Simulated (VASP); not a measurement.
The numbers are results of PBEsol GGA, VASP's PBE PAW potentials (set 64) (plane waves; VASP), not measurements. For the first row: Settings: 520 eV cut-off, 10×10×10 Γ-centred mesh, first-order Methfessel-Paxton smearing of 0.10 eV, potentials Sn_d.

```tsv
system	energy (eV/atom)
Sn (diamond)	-4.2313
Sn atom	-0.6926
```

Atoms are spin-polarised in a large box without symmetry, with the spin fixed by Hund's rule, and the two 5p electrons of Sn are spread evenly over the three p orbitals, so the atom may lie above its lowest state; no zero-point energy is added and spin–orbit coupling is left out.

The cohesive energy of Sn is the free atom's energy less the crystal's energy per atom: -0.6926 − (-4.2313) = 3.539 eV/atom. Measured: 3.160 eV/atom at 0 K (as given by Daniel Mejia-Rodriguez et al., Physical Review B (2018), arXiv:1807.09216; static lattice: zero-point vibration energy added). Part of the difference comes from the missing spin–orbit coupling, which lowers the free Sn atom more than the crystal, so it isn't all the functional's error.

The compound is Sn in the diamond structure, grey tin, stable below 13 °C.
